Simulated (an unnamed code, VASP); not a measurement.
# TaN in two plane-wave programs, part 2 of 3

One calculation is typed for both programs; each brings its own data sets. How far apart do they land? The cell is taken from a series of runs on this material, whose earlier steps may have relaxed, scaled, displaced or heated it; both programs get it as it stands.

VASP 6.6.1 and the unnamed code.

So far: Set-up; the unnamed code: zone-centre phonons, PBEsol, pair 1.

## 3. VASP: zone-centre phonons, PBEsol, pair 1

Level of this step: PBEsol; plane waves and PAW (N, Ta_pv) (VASP).

The same cell, functional, mesh and smearing now go to VASP, with its own data sets.

Lines of VASP's logs that name or quote its potential files are left out.

INCAR reads:

```
SYSTEM = TaN
PREC = Accurate
ENCUT = 600
EDIFF = 1E-08
NELM = 120
ISMEAR = 1
SIGMA = 0.2
LREAL = .FALSE.
ALGO = Normal
GGA = PS
NBANDS = 14
LASPH = .TRUE.
LORBIT = 11
LWAVE = .FALSE.
LCHARG = .FALSE.
ISIF = 2
IBRION = 8
GGA_COMPAT = .FALSE.
KPAR = 2
```

POSCAR reads:

```
TaN
1.0
    0.0000000000      2.1217719129      2.2193278516
    2.1217719129      0.0000000000      2.2193278516
    2.1217719129      2.1217719129      0.0000000000
N Ta
1 1
Direct
    0.0000000000      0.0000000000      0.0000000000
    0.5000000000      0.5000000000      0.5000000000
```

KPOINTS reads:

```
Automatic mesh
0
Gamma
16 16 16
0 0 0
```

The projector-augmented-wave data sets are N and Ta_pv (PBE family, release 64).

Command:

```sh
> mpirun -np 2 vasp_std
```

Numbers of over 12 decimals in the logs are rounded to 6 here.

The log of the run:

```text
[banner, memory and clock lines left out]
running    2 mpi-ranks, on    1 nodes
 distrk:  each k-point on    1 cores,    2 groups
 distr:  one band on    1 cores,    1 groups

 POSCAR found type information on POSCAR N Ta
 POSCAR found :  2 types and       2 ions
|                                                                             |
|               ----> ADVICE to this user running VASP <----                  |
|                                                                             |
|     You enforced a specific xc type in the INCAR file but a different       |
|     [... a line on the potential file left out ...]
|     I HOPE YOU KNOW WHAT YOU ARE DOING!                                     |
|                                                                             |

 LDA part: xc-table for (Slater+PW92), standard interpolation
 POSCAR, INCAR and KPOINTS ok, starting setup
 FFT: planning ... GRIDC
 FFT: planning ... GRID_SOFT
 FFT: planning ... GRID
 WAVECAR not read
 entering main loop
       N       E                     dE             d eps       ncg     rms          rms(c)
DAV:   1     0.977362241869E+02    0.97736E+02   -0.97835E+03  9772   0.136E+03
DAV:   2    -0.225385185189E+02   -0.12027E+03   -0.11317E+03 11830   0.347E+02
DAV:   3    -0.258779328641E+02   -0.33394E+01   -0.32959E+01 11430   0.545E+01
DAV:   4    -0.258947817120E+02   -0.16849E-01   -0.16836E-01 11380   0.398E+00
DAV:   5    -0.258948918688E+02   -0.11016E-03   -0.11016E-03 11488   0.294E-01    0.279E+01
DAV:   6    -0.231946464425E+02    0.27002E+01   -0.55815E+00 11770   0.282E+01    0.118E+01
DAV:   7    -0.231270535085E+02    0.67593E-01   -0.38775E-01 12220   0.600E+00    0.797E+00
DAV:   8    -0.230950398405E+02    0.32014E-01   -0.11653E-01 11896   0.314E+00    0.173E+00
DAV:   9    -0.230902566317E+02    0.47832E-02   -0.13115E-02 11098   0.102E+00    0.358E-01
DAV:  10    -0.230901289942E+02    0.12764E-03   -0.58985E-04 13234   0.309E-01    0.835E-02
DAV:  11    -0.230901046251E+02    0.24369E-04   -0.49192E-05 10912   0.835E-02    0.240E-02
DAV:  12    -0.230901041921E+02    0.43306E-06   -0.36225E-06 12604   0.204E-02    0.185E-03
DAV:  13    -0.230901040394E+02    0.15264E-06   -0.28060E-07 10888   0.442E-03    0.479E-04
DAV:  14    -0.230901040029E+02    0.36563E-07   -0.99470E-09  8996   0.129E-03    0.629E-04
DAV:  15    -0.230901039957E+02    0.71543E-08   -0.12775E-09  6104   0.513E-04
   1 F= -.23090104E+02 E0= -.23090321E+02  d E =0.650823E-03
 Linear response reoptimize wavefunctions to high precision
DAV:   1    -0.230901039949E+02    0.80377E-09   -0.90060E-11  7424   0.111E-04
DAV:   2    -0.230901039949E+02   -0.77307E-11   -0.85285E-12  5804   0.336E-05
 Linear response DOF=           4
 Linear response progress:
  Degree of freedom:   1/  4
       N       E                     dE             d eps       ncg     rms          rms(c)
RMM:   1    -0.237605117888E+00   -0.23761E+00    0.15715E-01 38378   0.308E+00
RMM:   2    -0.233228099934E+00    0.43770E-02   -0.45344E-03 29412   0.555E-01    0.165E-01
RMM:   3    -0.234145115581E+00   -0.91702E-03   -0.98012E-04 26591   0.198E-01    0.840E-02
RMM:   4    -0.235588972226E+00   -0.14439E-02   -0.48105E-04 27235   0.136E-01    0.241E-02
RMM:   5    -0.235714088968E+00   -0.12512E-03   -0.22588E-05 31060   0.376E-02    0.314E-03
RMM:   6    -0.235723818584E+00   -0.97296E-05   -0.22636E-06 31165   0.829E-03    0.105E-03
RMM:   7    -0.235711627897E+00    0.12191E-04   -0.22981E-07 30685   0.247E-03    0.417E-04
RMM:   8    -0.235713596299E+00   -0.19684E-05   -0.37334E-08 32950   0.837E-04    0.108E-04
RMM:   9    -0.235712391702E+00    0.12046E-05   -0.91291E-09 31847   0.300E-04    0.287E-05
RMM:  10    -0.235712281788E+00    0.10991E-06   -0.10365E-08 35379   0.896E-05    0.162E-05
RMM:  11    -0.235712287002E+00   -0.52147E-08   -0.72427E-09 32835   0.268E-05    0.813E-06
 first order change of Fermi-energy  -0.11282E-03
 force on displaced ion       1 direction 1 : -13.653   0.000   0.000
 Linear response progress:
  Degree of freedom:   2/  4
       N       E                     dE             d eps       ncg     rms          rms(c)
RMM:   1    -0.232044746325E+00   -0.23204E+00    0.17173E-01 21521   0.295E+00
RMM:   2    -0.229581654870E+00    0.24631E-02   -0.39766E-03 16534   0.503E-01    0.143E-01
RMM:   3    -0.230434183336E+00   -0.85253E-03   -0.85447E-04 14815   0.179E-01    0.710E-02
RMM:   4    -0.231720349099E+00   -0.12862E-02   -0.42375E-04 15125   0.126E-01    0.203E-02
RMM:   5    -0.231787992024E+00   -0.67643E-04   -0.18291E-05 17545   0.332E-02    0.245E-03
RMM:   6    -0.231787860697E+00    0.13133E-06   -0.22221E-06 17461   0.674E-03    0.839E-04
RMM:   7    -0.231779061233E+00    0.87995E-05   -0.13504E-07 17814   0.192E-03    0.385E-04
RMM:   8    -0.231779856921E+00   -0.79569E-06   -0.58779E-08 18689   0.615E-04    0.152E-04
RMM:   9    -0.231779191032E+00    0.66589E-06   -0.10634E-09 19130   0.226E-04    0.238E-05
RMM:  10    -0.231778925429E+00    0.26560E-06   -0.43156E-09 18617   0.686E-05    0.131E-05
RMM:  11    -0.231778973516E+00   -0.48087E-07   -0.15869E-09 19095   0.248E-05    0.450E-06
RMM:  12    -0.231779002059E+00   -0.28542E-07    0.20121E-09 17218   0.112E-05    0.184E-06
RMM:  13    -0.231779004615E+00   -0.25564E-08    0.48593E-09 14735   0.497E-06    0.547E-07
 first order change of Fermi-energy  -0.41393E-03
 force on displaced ion       1 direction 3 :   0.000   0.000  -5.909
 Linear response progress:
  Degree of freedom:   3/  4
       N       E                     dE             d eps       ncg     rms          rms(c)
RMM:   1    -0.133652273953E+00   -0.13365E+00    0.11434E+01 18215   0.244E+01
RMM:   2    -0.162644282414E+00   -0.28992E-01   -0.25625E-02 27263   0.147E+00    0.122E-01
RMM:   3    -0.161832176390E+00    0.81211E-03   -0.20864E-03 31837   0.310E-01    0.557E-02
RMM:   4    -0.161275447054E+00    0.55673E-03   -0.18675E-04 34025   0.100E-01    0.187E-02
RMM:   5    -0.161075176891E+00    0.20027E-03   -0.19248E-05 34585   0.271E-02    0.559E-03
RMM:   6    -0.161048456135E+00    0.26721E-04   -0.26387E-06 33280   0.932E-03    0.905E-04
RMM:   7    -0.161043996262E+00    0.44599E-05   -0.14539E-06 34651   0.264E-03    0.319E-04
RMM:   8    -0.161046039765E+00   -0.20435E-05   -0.69759E-07 36767   0.940E-04    0.764E-05
RMM:   9    -0.161046778366E+00   -0.73860E-06   -0.45397E-07 34344   0.366E-04    0.429E-05
RMM:  10    -0.161047184984E+00   -0.40662E-06   -0.35357E-07 33707   0.210E-04    0.126E-05
RMM:  11    -0.161047292378E+00   -0.10739E-06   -0.18105E-07 36389   0.100E-04    0.289E-06
RMM:  12    -0.161047309899E+00   -0.17521E-07   -0.10554E-07 36019   0.493E-05    0.686E-07
RMM:  13    -0.161047309744E+00    0.15512E-09   -0.46554E-08 28234   0.282E-05    0.114E-06
 first order change of Fermi-energy   0.21032E-03
 force on displaced ion       2 direction 1 : -13.653   0.000   0.000
 Linear response progress:
  Degree of freedom:   4/  4
       N       E                     dE             d eps       ncg     rms          rms(c)
RMM:   1    -0.136316689399E+00   -0.13632E+00    0.11394E+01 10429   0.239E+01
RMM:   2    -0.164089602384E+00   -0.27773E-01   -0.25662E-02 15263   0.146E+00    0.948E-02
RMM:   3    -0.163551518029E+00    0.53808E-03   -0.19831E-03 17783   0.292E-01    0.442E-02
RMM:   4    -0.163157243680E+00    0.39427E-03   -0.13709E-04 19131   0.771E-02    0.183E-02
RMM:   5    -0.162947077670E+00    0.21017E-03   -0.14032E-05 19051   0.228E-02    0.347E-03
RMM:   6    -0.162953062935E+00   -0.59853E-05   -0.20057E-06 18184   0.795E-03    0.658E-04
RMM:   7    -0.162953549897E+00   -0.48696E-06   -0.18967E-06 19664   0.219E-03    0.335E-04
RMM:   8    -0.162954592730E+00   -0.10428E-05   -0.87780E-07 19318   0.778E-04    0.670E-05
RMM:   9    -0.162955115206E+00   -0.52248E-06   -0.39788E-07 20031   0.299E-04    0.444E-05
RMM:  10    -0.162955582382E+00   -0.46718E-06   -0.28412E-07 18045   0.181E-04    0.658E-06
RMM:  11    -0.162955574406E+00    0.79755E-08   -0.80413E-08 20591   0.691E-05    0.321E-06
 first order change of Fermi-energy   0.49069E-03
 force on displaced ion       2 direction 3 :   0.000   0.000  -5.911
 Linear response finished
```

OUTCAR, selected parts (step 3):

```text
ion  position               nearest neighbor table
   1  0.000  0.000  0.000-   2 2.12   2 2.12   2 2.12   2 2.12   2 2.22   2 2.22
   2  0.500  0.500  0.500-   1 2.12   1 2.12   1 2.12   1 2.12   1 2.22   1 2.22

  LATTYP: Found a body centered tetragonal cell.
 ALAT       =     3.0006386155
 C/A-ratio  =     1.4792370132

 Subroutine GETGRP returns: Found 16 space group operations
 (whereof 16 operations were pure point group operations)

The static configuration has the point symmetry D_4h.

 Found    349 irreducible k-points:

   k-points           NKPTS =    349   k-points in BZ     NKDIM =    349   number of bands    NBANDS=     14

   dimension x,y,z NGX =    28 NGY =   28 NGZ =   24
   dimension x,y,z NGXF=    56 NGYF=   56 NGZF=   48

   ENCUT  =  600.0 eV  44.10 Ry    6.64 a.u.   6.13  6.13  5.99*2*pi/ulx,y,z

   NELECT =      16.0000    total number of electrons

 k-points in reciprocal lattice and weights: Automatic mesh
   0.00000000  0.00000000  0.00000000       0.000
   0.06250000 -0.00000000  0.00000000       0.002
   0.12500000 -0.00000000  0.00000000       0.002
   0.18750000  0.00000000  0.00000000       0.002
   0.25000000 -0.00000000  0.00000000       0.002
   0.31250000 -0.00000000  0.00000000       0.002
   0.37500000  0.00000000  0.00000000       0.002
   0.43750000 -0.00000000  0.00000000       0.002
   0.50000000 -0.00000000  0.00000000       0.001
[...]
-0.31250000  0.18750000  0.50000000       0.001
  -0.25000000  0.25000000  0.50000000       0.000

 average (electrostatic) potential at core
       1 -60.7529       2 -33.7202

  Total        3.9992055      3.9992055      0.1571280      0.0000000     -0.0000000     -0.0000000
  in kB      320.6531067    320.6531067     12.5983971      0.0000000     -0.0000000     -0.0000000
  external PRESSURE =     217.9682035 kB  Pullay stress =       0.0000000 kB

  energy-cutoff  :      600.00
  volume of cell :       19.98
      direct lattice vectors                 reciprocal lattice vectors
     0.000000000  2.121771913  2.219327852    -0.235652097  0.235652097  0.225293437
     2.121771913  0.000000000  2.219327852     0.235652097 -0.235652097  0.225293437
     2.121771913  2.121771913  0.000000000     0.235652097  0.235652097 -0.225293437

 POSITION                                       TOTAL-FORCE (eV/Angst)
 -----------------------------------------------------------------------------------
      0.00000      0.00000      0.00000         0.000000     -0.000000      0.000000
      2.12177      2.12177      2.21933        -0.000000      0.000000     -0.000000
 -----------------------------------------------------------------------------------
    total drift:                                0.000000      0.000000      0.000000

 Eigenvectors and eigenvalues of the dynamical matrix
 ----------------------------------------------------

   1 f  =   16.024152 THz   100.682718 2PiTHz  534.508186 cm-1    66.270539 meV
             X         Y         Z           dx          dy          dz
      0.000000  0.000000  0.000000    -0.963422    0.000000    0.000000
      2.121772  2.121772  2.219328     0.267989    0.000000    0.000000

   2 f  =   16.024152 THz   100.682718 2PiTHz  534.508186 cm-1    66.270539 meV
             X         Y         Z           dx          dy          dz
      0.000000  0.000000  0.000000     0.000000    0.963422   -0.000000
      2.121772  2.121772  2.219328     0.000000   -0.267989    0.000000

   3 f  =   10.542111 THz    66.238034 2PiTHz  351.646956 cm-1    43.598646 meV
             X         Y         Z           dx          dy          dz
      0.000000  0.000000  0.000000     0.000000   -0.000000   -0.963410
      2.121772  2.121772  2.219328     0.000000   -0.000000    0.268031

   4 f/i=    0.000020 THz     0.000127 2PiTHz    0.000673 cm-1     0.000083 meV
             X         Y         Z           dx          dy          dz
      0.000000  0.000000  0.000000     0.000000    0.267989    0.000000
      2.121772  2.121772  2.219328     0.000000    0.963422    0.000000

   5 f/i=    0.000020 THz     0.000127 2PiTHz    0.000673 cm-1     0.000083 meV
             X         Y         Z           dx          dy          dz
      0.000000  0.000000  0.000000    -0.267989    0.000000    0.000000
      2.121772  2.121772  2.219328    -0.963422    0.000000    0.000000

   6 f/i=    0.000444 THz     0.002788 2PiTHz    0.014798 cm-1     0.001835 meV
             X         Y         Z           dx          dy          dz
      0.000000  0.000000  0.000000     0.000000   -0.000000    0.268031
      2.121772  2.121772  2.219328     0.000000   -0.000000    0.963410

 ELASTIC MODULI CONTR FROM IONIC RELAXATION (kBar)
 Direction    XX          YY          ZZ          XY          YZ          ZX
 --------------------------------------------------------------------------------
 XX           0.0000      0.0000      0.0000      0.0000      0.0000      0.0000
 YY           0.0000      0.0000      0.0000      0.0000      0.0000      0.0000
 ZZ           0.0000      0.0000      0.0000      0.0000      0.0000      0.0000
 XY           0.0000      0.0000      0.0000      0.0000      0.0000      0.0000
 YZ           0.0000      0.0000      0.0000      0.0000      0.0000      0.0000
 ZX           0.0000      0.0000      0.0000      0.0000      0.0000      0.0000
 --------------------------------------------------------------------------------
```

## 4. Differences

Known differences besides the potentials themselves: the data sets hold 18 valence electrons in the unnamed code (on its PAW soft_1 files) and 16 in VASP; the cutoff is 420 eV in the unnamed code and 600 eV in VASP; the unnamed code makes its cores anew for this functional, VASP keeps those of its PBE data sets. Total energies have different zeros and are not compared.

Both answers:

| quantity | unnamed code | VASP | difference |
| --- | --- | --- | --- |
| optical mode 1 (cm⁻¹) | 351.2 | 351.6 | -0.12 % |
| optical mode 2 to 3 (cm⁻¹) | 532.1 | 534.5 | -0.45 % |

Modes are paired by rising frequency, not by their patterns, so a pair may set unlike modes beside each other; they are those without the splitting of longitudinal modes.

(Part 2 of 3 ends here.)

[Lines on the potential files, build, host, timing and source positions are cut from VASP's logs without a mark.]

[Logs are printed without paths, hosts, clocks, repeated set-up lines and the standing remarks that a program may print on its own settings, such as how far it seeks lower states.]

[Hosts, paths, dates, database ids (printed as entryN), source tags and the programs' standing remarks are cut or masked in the printed files.]

[VASP runs that did not converge can be left out without a line of their own.]
